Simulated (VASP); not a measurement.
# Y6Tl6Pd5 (a cell with a defect) in VASP: a series of runs

Runs on Y6Tl6Pd5 (a cell with a defect). Level: PBE. Tasks: single point.

Program: VASP 6.6.1. These are calculated values, not measurements. Logs are shortened: lines on timing, memory, paths and dates and some standing lists are left out, and cuts for length are marked.

### 1 The crystal as given

The cell holds a defect, 17 atoms: a = 7.699 Å, b = 7.699 Å, c = 7.455 Å, α = 90.00°, β = 90.00°, γ = 60.00°.

### 2 Single point, PBE

Contents of INCAR:

```
SYSTEM = Y6Tl6Pd5
PREC     = Accurate       ! precision mode
ENCUT    = 520            ! plane-wave cutoff, eV
EDIFF    = 1E-6           ! SCF threshold, eV
ISMEAR   = -1             ! smearing method
SIGMA    = 0.05           ! smearing width, eV
LREAL    = Auto         
LASPH    = .True.         ! aspherical terms in the spheres
NELM     = 100            ! most SCF steps
ALGO     = Fast           ! electronic algorithm
ISIF     = 2              ! what is computed and relaxed
LWAVE    = .False.        ! write WAVECAR
LCHARG   = .False.        ! write CHGCAR
GGA      = PE             ! functional
NBANDS   = 111            ! bands
```

Contents of KPOINTS:

```
regular mesh
0
Gamma
  2 2 2
  0 0 0
```

Contents of POSCAR:

```
Y6Tl6Pd5
1.0
    3.8496481000      6.6677861000      0.0000000000
   -3.8496500000      6.6677872000      0.0000000000
    0.0000000000      0.0000000000      7.4548460000
Pd Tl Y
5 6 6
Direct
   -0.0003747396      0.0016025832      0.2515017748
    0.3328994462      0.3349921995      0.0005961223
   -0.0004478600      0.0016437589      0.7496966403
    0.3328758755      0.3349964235      0.5005969272
    0.6662518494      0.6683127469      1.0005761353
    0.2706518933      0.7349807247      0.0005730501
    0.7329030893     -0.0027386944      0.0006089998
   -0.0048355657      0.2727062912      0.0006238895
    0.2844135836      0.7402364401      0.5006157069
    0.7381401430     -0.0217222867      0.5005969272
   -0.0238386808      0.2864653846      0.5005870007
    0.5952607636      0.3960730112      0.2472740550
    0.3939815078      0.0115875892      0.2472753964
    0.0095627541      0.5973138436      0.2472888105
    0.5952172336      0.3960367546      0.7539087997
    0.3939280577      0.0116312909      0.7539181896
    0.0094493031      0.5973352101      0.7539250308
```

Potentials or basis: VASP PAW PBE potentials, release 64 (Pd, Tl_d, Y_sv).

The run is started by

```
$ cat potpaw_PBE.64/Pd/POTCAR potpaw_PBE.64/Tl_d/POTCAR potpaw_PBE.64/Y_sv/POTCAR > POTCAR
$ mpirun -np 1 vasp_std > vasp.out
```

OUTCAR:

```text
SYSTEM = Y6Tl6Pd5
   PREC = Accurate
   ENCUT = 520
   EDIFF = 1E-6
   ISMEAR = -1
   LREAL = Auto
   LASPH = .True.
   NELM = 100
   ISIF = 2
   GGA = PE

 ion  position               nearest neighbor table
   1  1.000  0.002  0.252-   6 2.79   8 2.79   7 2.79   9 2.81  11 2.81  10 2.81  14 3.08  13 3.08
                            12 3.08
   2  0.333  0.335  0.001-   6 2.87   7 2.87   8 2.87  14 2.94  16 2.94  15 2.94  13 2.94  17 2.94
                            12 2.94
   3  1.000  0.002  0.750-   7 2.79   6 2.79   8 2.79  10 2.81   9 2.81  11 2.81  17 3.08  15 3.08
                            16 3.08
   4  0.333  0.335  0.501-  11 2.95  10 2.95   9 2.95  14 2.97  16 2.97  15 2.97  13 2.97  17 2.97
                            12 2.97
   5  0.666  0.668  0.001-   8 2.82   6 2.82   7 2.82  17 3.04  12 3.04  13 3.04  15 3.04  16 3.04
                            14 3.04
   6  0.271  0.735  0.001-   1 2.79   3 2.79   5 2.82   2 2.87  15 3.15  12 3.15  14 3.27  17 3.27
                            16 3.29  13 3.29   8 3.59   7 3.59   9 3.73   9 3.73
   7  0.733  0.997  0.001-   3 2.79   1 2.79   5 2.82   2 2.87  13 3.15  16 3.15  15 3.27  12 3.27
                            17 3.29  14 3.29   8 3.59   6 3.59  10 3.73  10 3.73
   8  0.995  0.273  0.001-   1 2.79   3 2.79   5 2.82   2 2.87  17 3.15  14 3.15  16 3.27  13 3.27
                            12 3.29  15 3.29   7 3.59   6 3.59  11 3.73  11 3.73
   9  0.284  0.740  0.501-   1 2.81   3 2.81   4 2.95  15 3.16  12 3.16  16 3.23  13 3.23  14 3.40
                            17 3.40  11 3.65  10 3.65   6 3.73   6 3.73
  10  0.738  0.978  0.501-   3 2.81   1 2.81   4 2.95  13 3.16  16 3.16  17 3.23  14 3.23  15 3.40
                            12 3.40  11 3.65   9 3.65   7 3.73   7 3.73
  11  0.976  0.286  0.501-   1 2.81   3 2.81   4 2.95  17 3.16  14 3.16  12 3.23  15 3.23  16 3.40
                            13 3.40  10 3.65   9 3.65   8 3.73   8 3.73
  12  0.595  0.396  0.247-   2 2.94   4 2.97   5 3.04   1 3.08   6 3.15   9 3.16  11 3.23   7 3.27
                             8 3.29  10 3.40  15 3.68  15 3.78  14 3.97  13 3.97  13 4.19  14 4.19
  13  0.394  0.012  0.247-   2 2.94   4 2.97   5 3.04   1 3.08   7 3.15  10 3.16   9 3.23   8 3.27
                             6 3.29  11 3.40  16 3.68  16 3.78  14 3.97  12 3.97  12 4.19  14 4.19
  14  0.010  0.597  0.247-   2 2.94   4 2.97   5 3.04   1 3.08   8 3.15  11 3.16  10 3.23   6 3.27
                             7 3.29   9 3.40  17 3.68  17 3.78  12 3.97  13 3.97  12 4.19  13 4.19
  15  0.595  0.396  0.754-   2 2.94   4 2.97   5 3.04   3 3.08   6 3.15   9 3.16  11 3.23   7 3.27
                             8 3.29  10 3.40  12 3.68  12 3.78  16 3.97  17 3.97  17 4.19  16 4.19
  16  0.394  0.012  0.754-   2 2.94   4 2.97   5 3.04   3 3.08   7 3.15  10 3.16   9 3.23   8 3.27
                             6 3.29  11 3.40  13 3.68  13 3.78  15 3.97  17 3.97  17 4.19  15 4.19
  17  0.009  0.597  0.754-   2 2.94   4 2.97   5 3.04   3 3.08   8 3.15  11 3.16  10 3.23   6 3.27
                             7 3.29   9 3.40  14 3.68  14 3.78  16 3.97  15 3.97  15 4.19  16 4.19

  LATTYP: Found a hexagonal cell.
 ALAT       =     7.6992981022
 C/A-ratio  =     0.9682500796

  Lattice vectors:

 A1 = (   3.8496500000,  -6.6677872000,   0.0000000000)
 A2 = (   3.8496481000,   6.6677861000,   0.0000000000)
[... 163 lines left out ...]
  Fermi-wavevector in a.u.,A,eV,Ry     =   1.305324  2.466704 23.182560  1.703870
  Thomas-Fermi vector in A             =   2.436200
   LORBIT       =      0    0 simple, 1 ext, 2 COOP (PROOUT), +10 PAW based schemes
   GGA     = PE    functional components
   LHFCALC =     F    Hartree Fock is set to
   AEXX    =    0.0000 exact exchange contribution
   IVDW    =     0    specifies the selected vdW correction
   LEPSILON=     F    determine dielectric tensor
   LRPA    =     F    only Hartree local field effects (RPA)
 non-spin polarized calculation
 RMM-DIIS sequential band-by-band and
  energy-cutoff  :      520.00
  volume of cell :      382.71
 maximum number of plane-waves:     10324
 NGX is ok and might be reduce to    60
   NGX = 29   NGY = 29   NGZ = 27

 number of electron     194.0000020 magnetization

 Free energy of the ion-electron system (eV)
  ---------------------------------------------------
  ext. energy  EPLUGINS =         0.00000000
  ---------------------------------------------------
  free energy    TOTEN  =       -87.72923438 eV

  energy without entropy =      -87.58940673  energy(sigma->0) =      -87.65932055

 E-fermi :   7.0159     XC(G=0): -11.0521

 val. band max:        7.0136461237   @ k =   0.5000   0.5000   0.0000
 cond. band min:       7.0227503014   @ k =  -0.0000   0.5000   0.5000
 fundamental gap:      0.0091041777
 Fermi energy:         7.0158553767

 k-point     1 :       0.0000    0.0000    0.0000
  band No.  band energies     occupation
      1     -35.8782      2.00000
      2     -35.8709      2.00000
      3     -35.8708      2.00000
      4     -35.8634      2.00000
      5     -35.8576      2.00000
      6     -35.8575      2.00000
[... 885 lines left out ...]
    108       9.0437      0.00000
    109       9.1390      0.00000
 [bands above 109 left out]

------------------------ aborting loop because EDIFF is reached ----------------------------------------

  FORCE on cell =-STRESS in cart. coord.  units (eV):
  Direction    XX          YY          ZZ          XY          YZ          ZX
  --------------------------------------------------------------------------------------
  -------------------------------------------------------------------------------------
  Total        9.7296420      9.7235291     14.7878177     -0.0011084      0.0001970      0.0005992
  in kB       40.7320187     40.7064280     61.9074854     -0.0046402      0.0008247      0.0025084
  external PRESSURE =      47.7819774 kB  Pullay stress =       0.0000000 kB

 VOLUME and BASIS-vectors are now :
 -----------------------------------------------------------------------------
  energy-cutoff  :      520.00
  volume of cell :      382.71
      direct lattice vectors                 reciprocal lattice vectors
     3.849648100  6.667786100  0.000000000     0.129881980  0.074987421  0.000000000
    -3.849650000  6.667787200  0.000000000    -0.129881959  0.074987384  0.000000000
     0.000000000  0.000000000  7.454846000     0.000000000  0.000000000  0.134140933

 POSITION                                       TOTAL-FORCE (eV/Angst)
 -----------------------------------------------------------------------------------
      3.84204      6.67597      1.87491        -0.000819     -0.000195     -0.015937
     -0.00806      4.45336      0.00444        -0.001273      0.000111      0.001534
      3.84160      6.67576      5.58887        -0.001067      0.002163      0.014397
     -0.00816      4.45323      3.73187        -0.000776      0.001003      0.001558
     -0.00793      8.89859      0.00429        -0.001660      0.000671      0.001675
     -1.78750      6.70534      0.00427         0.011744     -0.002258     -0.000592
[... 9 lines left out ...]
      1.47171      2.70418      5.62034         0.002522     -0.000988      0.003088
     -2.26315      4.04591      5.62040        -0.000269     -0.000298      0.003066
 -----------------------------------------------------------------------------------
    total drift:                               -0.003923      0.003570      0.001737

  FREE ENERGIE OF THE ION-ELECTRON SYSTEM (eV)
  ---------------------------------------------------
  free  energy   TOTEN  =       -87.7292343838 eV

  energy  without entropy=      -87.5894067255  energy(sigma->0) =      -87.65932055
```

stdout:

```text
POSCAR found type information on POSCAR PdTlY
 POSCAR found :  3 types and      17 ions
 scaLAPACK will be used
 LDA part: xc-table for (Slater+PW92), standard interpolation
 POSCAR, INCAR and KPOINTS ok, starting setup
 FFT: planning ... GRIDC
 FFT: planning ... GRID_SOFT
 FFT: planning ... GRID
 WAVECAR not read
 entering main loop
WARNING in EDDRMM: call to ZHEGV failed, returncode =   8  4     52
WARNING in EDDRMM: call to ZHEGV failed, returncode =   8  4     69
WARNING in EDDRMM: call to ZHEGV failed, returncode =   8  4     35
WARNING in EDDRMM: call to ZHEGV failed, returncode =   8  4     36
WARNING in EDDRMM: call to ZHEGV failed, returncode =   8  4     20
WARNING in EDDRMM: call to ZHEGV failed, returncode =   6  3     65
WARNING in EDDRMM: call to ZHEGV failed, returncode =   8  4     19
```

It took 17 min on 1 thread of Intel Xeon Platinum 8488C (Sapphire Rapids), shared host; peak memory 0.61 GiB.

Results:

| Property | Result |
| --- | --- |
| Free energy | -87.7292 eV |
| Pressure | 4.8 GPa |
| Largest force | 0.016 eV/Å |
| Band gap on the k mesh | none (metal or under the smearing width) |

Forces in eV/Å, atoms in the order of the input:
```
Pd  -0.001  0.000 -0.016
Pd  -0.001  0.000  0.002
Pd  -0.001  0.002  0.014
Pd  -0.001  0.001  0.002
Pd  -0.002  0.001  0.002
Tl   0.012 -0.002 -0.001
Tl  -0.007 -0.010  0.000
Tl  -0.003  0.011 -0.001
Tl   0.003  0.004  0.000
Tl   0.002 -0.005 -0.001
Tl  -0.004  0.000  0.000
Y    0.000  0.000 -0.003
Y    0.001 -0.001 -0.004
Y   -0.001 -0.002 -0.004
Y    0.001  0.002  0.003
Y    0.003 -0.001  0.003
Y    0.000  0.000  0.003
```

Stress tensor (GPa, compression positive):
```
4.07 0.00 0.00
0.00 4.07 0.00
0.00 0.00 6.19
```

Caveat: the k mesh is coarse (spacing up to 0.47 Å⁻¹), so the values aren't converged. The run has no spin-orbit coupling, so splittings on Tl are missing.

### 3 Single point, PBE

Contents of INCAR:

```
  PREC = Accurate
  ENCUT = 520
  EDIFF = 1E-6
  ISMEAR = -1
  SIGMA = 0.05
  LREAL = Auto
  LASPH = True
  NELM = 80
  ALGO = Fast
  ISIF = 2
  LWAVE = False
  LCHARG = True
  GGA = PE
  LELF = True
  LVHAR = True
  NBANDS = 111
```

Contents of KPOINTS:

```
Automatic mesh
0
Gamma
  2 2 2
```

Contents of POSCAR:

```
Y6Tl6Pd5
1.0
    3.8496481000      6.6677861000      0.0000000000
   -3.8496500000      6.6677872000      0.0000000000
    0.0000000000      0.0000000000      7.4548460000
Pd Tl Y
5 6 6
Direct
   -0.0002663638      0.0013709281      0.2508079979
    0.3330659048      0.3347038114      0.0222398960
   -0.0002688222      0.0013715868      0.7507723164
    0.3330705511      0.3347006648      0.4793386745
    0.6664103959      0.6680343705      0.7507968642
    0.3001935863      0.7359598065     -0.0045873516
    0.7343207746     -0.0336777175     -0.0045882906
   -0.0353159113      0.3018308597     -0.0045874858
    0.3002293907      0.7359156036      0.5061514349
    0.7342768654     -0.0336717520      0.5061530446
   -0.0353086863      0.3018684771      0.5061511666
    0.6033359473      0.3846139476      0.2507771455
    0.3829817076      0.0145152943      0.2507786210
    0.0128794435      0.6049784591      0.2507772796
    0.5909279275      0.3587867919      0.7507919010
    0.3571452463      0.0527605156      0.7507905596
    0.0511222629      0.5925673041      0.7507908279
```

Potentials or basis: VASP PAW PBE potentials, release 64 (Pd, Tl_d, Y_sv).

The run is started by

```
$ cat potpaw_PBE.64/Pd/POTCAR potpaw_PBE.64/Tl_d/POTCAR potpaw_PBE.64/Y_sv/POTCAR > POTCAR
$ mpirun -np 1 vasp_std > vasp.out
```

It took 20 min on 1 thread of AMD EPYC 7R43 (Zen 3), shared host; peak memory 0.55 GiB.

The run converged. Its results:

```yaml
Free_energy: -86.1221 eV
Pressure: 5.9 GPa
Largest_force: 0.066 eV/Å
Band_gap_on_the_k_mesh: none (metal or under the smearing width)
```

Forces in eV/Å, atoms in the order of the input:
```
Pd  -0.001  0.001  0.002
Pd   0.001 -0.002 -0.066
Pd  -0.001  0.001  0.001
Pd   0.000  0.000  0.063
Pd  -0.001  0.001  0.001
Tl   0.018 -0.006  0.003
Tl  -0.013 -0.013  0.003
Tl  -0.003  0.018  0.003
Tl   0.017 -0.006 -0.002
Tl  -0.012 -0.011 -0.003
Tl  -0.004  0.017 -0.003
Y    0.019  0.040  0.000
Y    0.025 -0.036  0.000
Y   -0.044 -0.004  0.000
Y    0.029 -0.057  0.000
Y   -0.064  0.003 -0.001
Y    0.035  0.054  0.000
```

Stress tensor (GPa, compression positive):
```
5.46 0.00 0.00
0.00 5.46 0.00
0.00 0.00 6.80
```

Levels at points of the mesh, in eV from the Fermi level:
```tsv
k point	band 93	band 94	band 95	band 96	band 97	band 98	band 99	band 100	band 101	band 102
(0.00, 0.00, 0.00)	-1.09	-1.09	-0.55	-0.05	-0.05	0.09	0.09	0.48	0.59	1.12
(0.50, 0.00, 0.00)	-1.12	-0.96	-0.64	-0.61	-0.47	0.10	0.12	0.22	0.51	0.66
(0.50, 0.50, 0.00)	-1.12	-0.96	-0.64	-0.61	-0.47	0.10	0.12	0.22	0.51	0.66
(0.00, 0.50, 0.00)	-1.12	-0.96	-0.64	-0.61	-0.47	0.10	0.12	0.22	0.51	0.66
(0.00, 0.00, 0.50)	-1.45	-1.03	-0.88	0.10	0.10	0.36	0.36	0.46	0.67	1.15
(0.50, 0.00, 0.50)	-1.05	-0.74	-0.60	-0.21	-0.09	-0.01	0.14	0.21	0.37	0.61
(0.50, 0.50, 0.50)	-1.05	-0.74	-0.60	-0.21	-0.09	-0.01	0.14	0.21	0.37	0.61
(0.00, 0.50, 0.50)	-1.05	-0.74	-0.60	-0.21	-0.09	-0.01	0.14	0.21	0.37	0.61
```

Caveat: the k mesh is coarse (spacing up to 0.47 Å⁻¹), so the values aren't converged.

### 4 Single point, PBE

Contents of INCAR:

```
SYSTEM = Y6Tl6Pd5
  PREC = Accurate
  ENCUT = 520
  EDIFF = 1E-6
  ISMEAR = -1
  SIGMA = 0.05
  LREAL = Auto
  LASPH = .TRUE.
  NELM = 80
  ALGO = Fast
  ISIF = 2
  LWAVE = .FALSE.
  LCHARG = .TRUE.
  GGA = PE
  LELF = .TRUE.
  LVHAR = .TRUE.
  NBANDS = 111
```

Contents of KPOINTS:

```
regular mesh
0
G
  2 2 2
  0 0 0
```

Contents of POSCAR:

```
Y6Tl6Pd5
1.0
    3.8496481000      6.6677861000      0.0000000000
   -3.8496500000      6.6677872000      0.0000000000
    0.0000000000      0.0000000000      7.4548460000
Pd Tl Y
5 6 6
Direct
   -0.0003181414      0.0014640987      0.2500208589
    0.3330118589      0.3347983505      0.0198456145
   -0.0003228573      0.0014682148      0.7523608134
    0.3330171493      0.3347935101      0.4809259641
    0.6663558707      0.6681299889      0.8391249128
    0.2913194541      0.7347359846     -0.0001668713
    0.7329500336     -0.0234437665     -0.0001649933
   -0.0252316868      0.2931037587     -0.0001628471
    0.2999404808      0.7393563836      0.5044994893
    0.7375705794     -0.0366905616      0.5045000259
   -0.0384764730      0.3017290192      0.5044966724
    0.6024565921      0.3877222280      0.2485769659
    0.3859405694      0.0124214876      0.2485768318
    0.0106411119      0.6042462396      0.2485772342
    0.5912903023      0.3646842151      0.7482045907
    0.3628922247      0.0466368016      0.7482043224
    0.0448426431      0.5930812920      0.7482049931
```

The run is started by

```
$ cat potpaw_PBE.64/Pd/POTCAR potpaw_PBE.64/Tl_d/POTCAR potpaw_PBE.64/Y_sv/POTCAR > POTCAR
$ mpirun -np 1 vasp_std > vasp.out
```

Wall time 20 min (1 thread of AMD EPYC 7R43 (Zen 3), shared host); peak memory 0.56 GiB.

The run converged. Its results:

- Free energy: -86.4715 eV
- Pressure: 5.7 GPa
- Largest force: 0.970 eV/Å
- Band gap on the k mesh: none (metal or under the smearing width)

Forces in eV/Å, atoms in the order of the input:
```
Pd  -0.001  0.001 -0.034
Pd  -0.001  0.002 -0.114
Pd   0.000  0.000 -0.053
Pd   0.000  0.000 -0.047
Pd  -0.002  0.001  0.970
Tl  -0.033 -0.102 -0.007
Tl  -0.073  0.080 -0.007
Tl   0.104  0.023 -0.007
Tl   0.000  0.022 -0.065
Tl   0.020 -0.012 -0.066
Tl  -0.019 -0.013 -0.065
Y    0.003  0.024 -0.072
Y    0.020 -0.014 -0.073
Y   -0.021 -0.011 -0.073
Y   -0.008  0.046 -0.096
Y    0.045 -0.016 -0.095
Y   -0.035 -0.031 -0.096
```

Stress tensor (GPa, compression positive):
```
5.30 0.00 0.00
0.00 5.30 0.00
0.00 0.00 6.56
```

Levels at points of the mesh, in eV from the Fermi level:
| k point | band 94 | band 95 | band 96 | band 97 | band 98 | band 99 | band 100 | band 101 |
| --- | --- | --- | --- | --- | --- | --- | --- | --- |
| (0.00, 0.00, 0.00) | -1.07 | -0.53 | -0.08 | -0.08 | 0.22 | 0.22 | 0.39 | 0.65 |
| (0.50, 0.00, 0.00) | -0.86 | -0.68 | -0.59 | -0.44 | 0.01 | 0.13 | 0.20 | 0.50 |
| (0.50, 0.50, 0.00) | -0.86 | -0.68 | -0.59 | -0.44 | 0.01 | 0.13 | 0.20 | 0.50 |
| (0.00, 0.50, 0.00) | -0.86 | -0.68 | -0.59 | -0.44 | 0.01 | 0.13 | 0.20 | 0.50 |
| (0.00, 0.00, 0.50) | -1.05 | -0.88 | 0.13 | 0.13 | 0.25 | 0.25 | 0.57 | 0.77 |
| (0.50, 0.00, 0.50) | -0.71 | -0.55 | -0.19 | -0.18 | 0.08 | 0.13 | 0.19 | 0.37 |
| (0.50, 0.50, 0.50) | -0.71 | -0.55 | -0.19 | -0.18 | 0.08 | 0.13 | 0.19 | 0.37 |
| (0.00, 0.50, 0.50) | -0.71 | -0.55 | -0.19 | -0.18 | 0.08 | 0.13 | 0.19 | 0.37 |

Caveat: the k mesh is coarse (spacing up to 0.47 Å⁻¹), so the values aren't converged. Spin-orbit coupling is left out, which matters for the levels of Tl.

(Continued in part 2 of 2.)
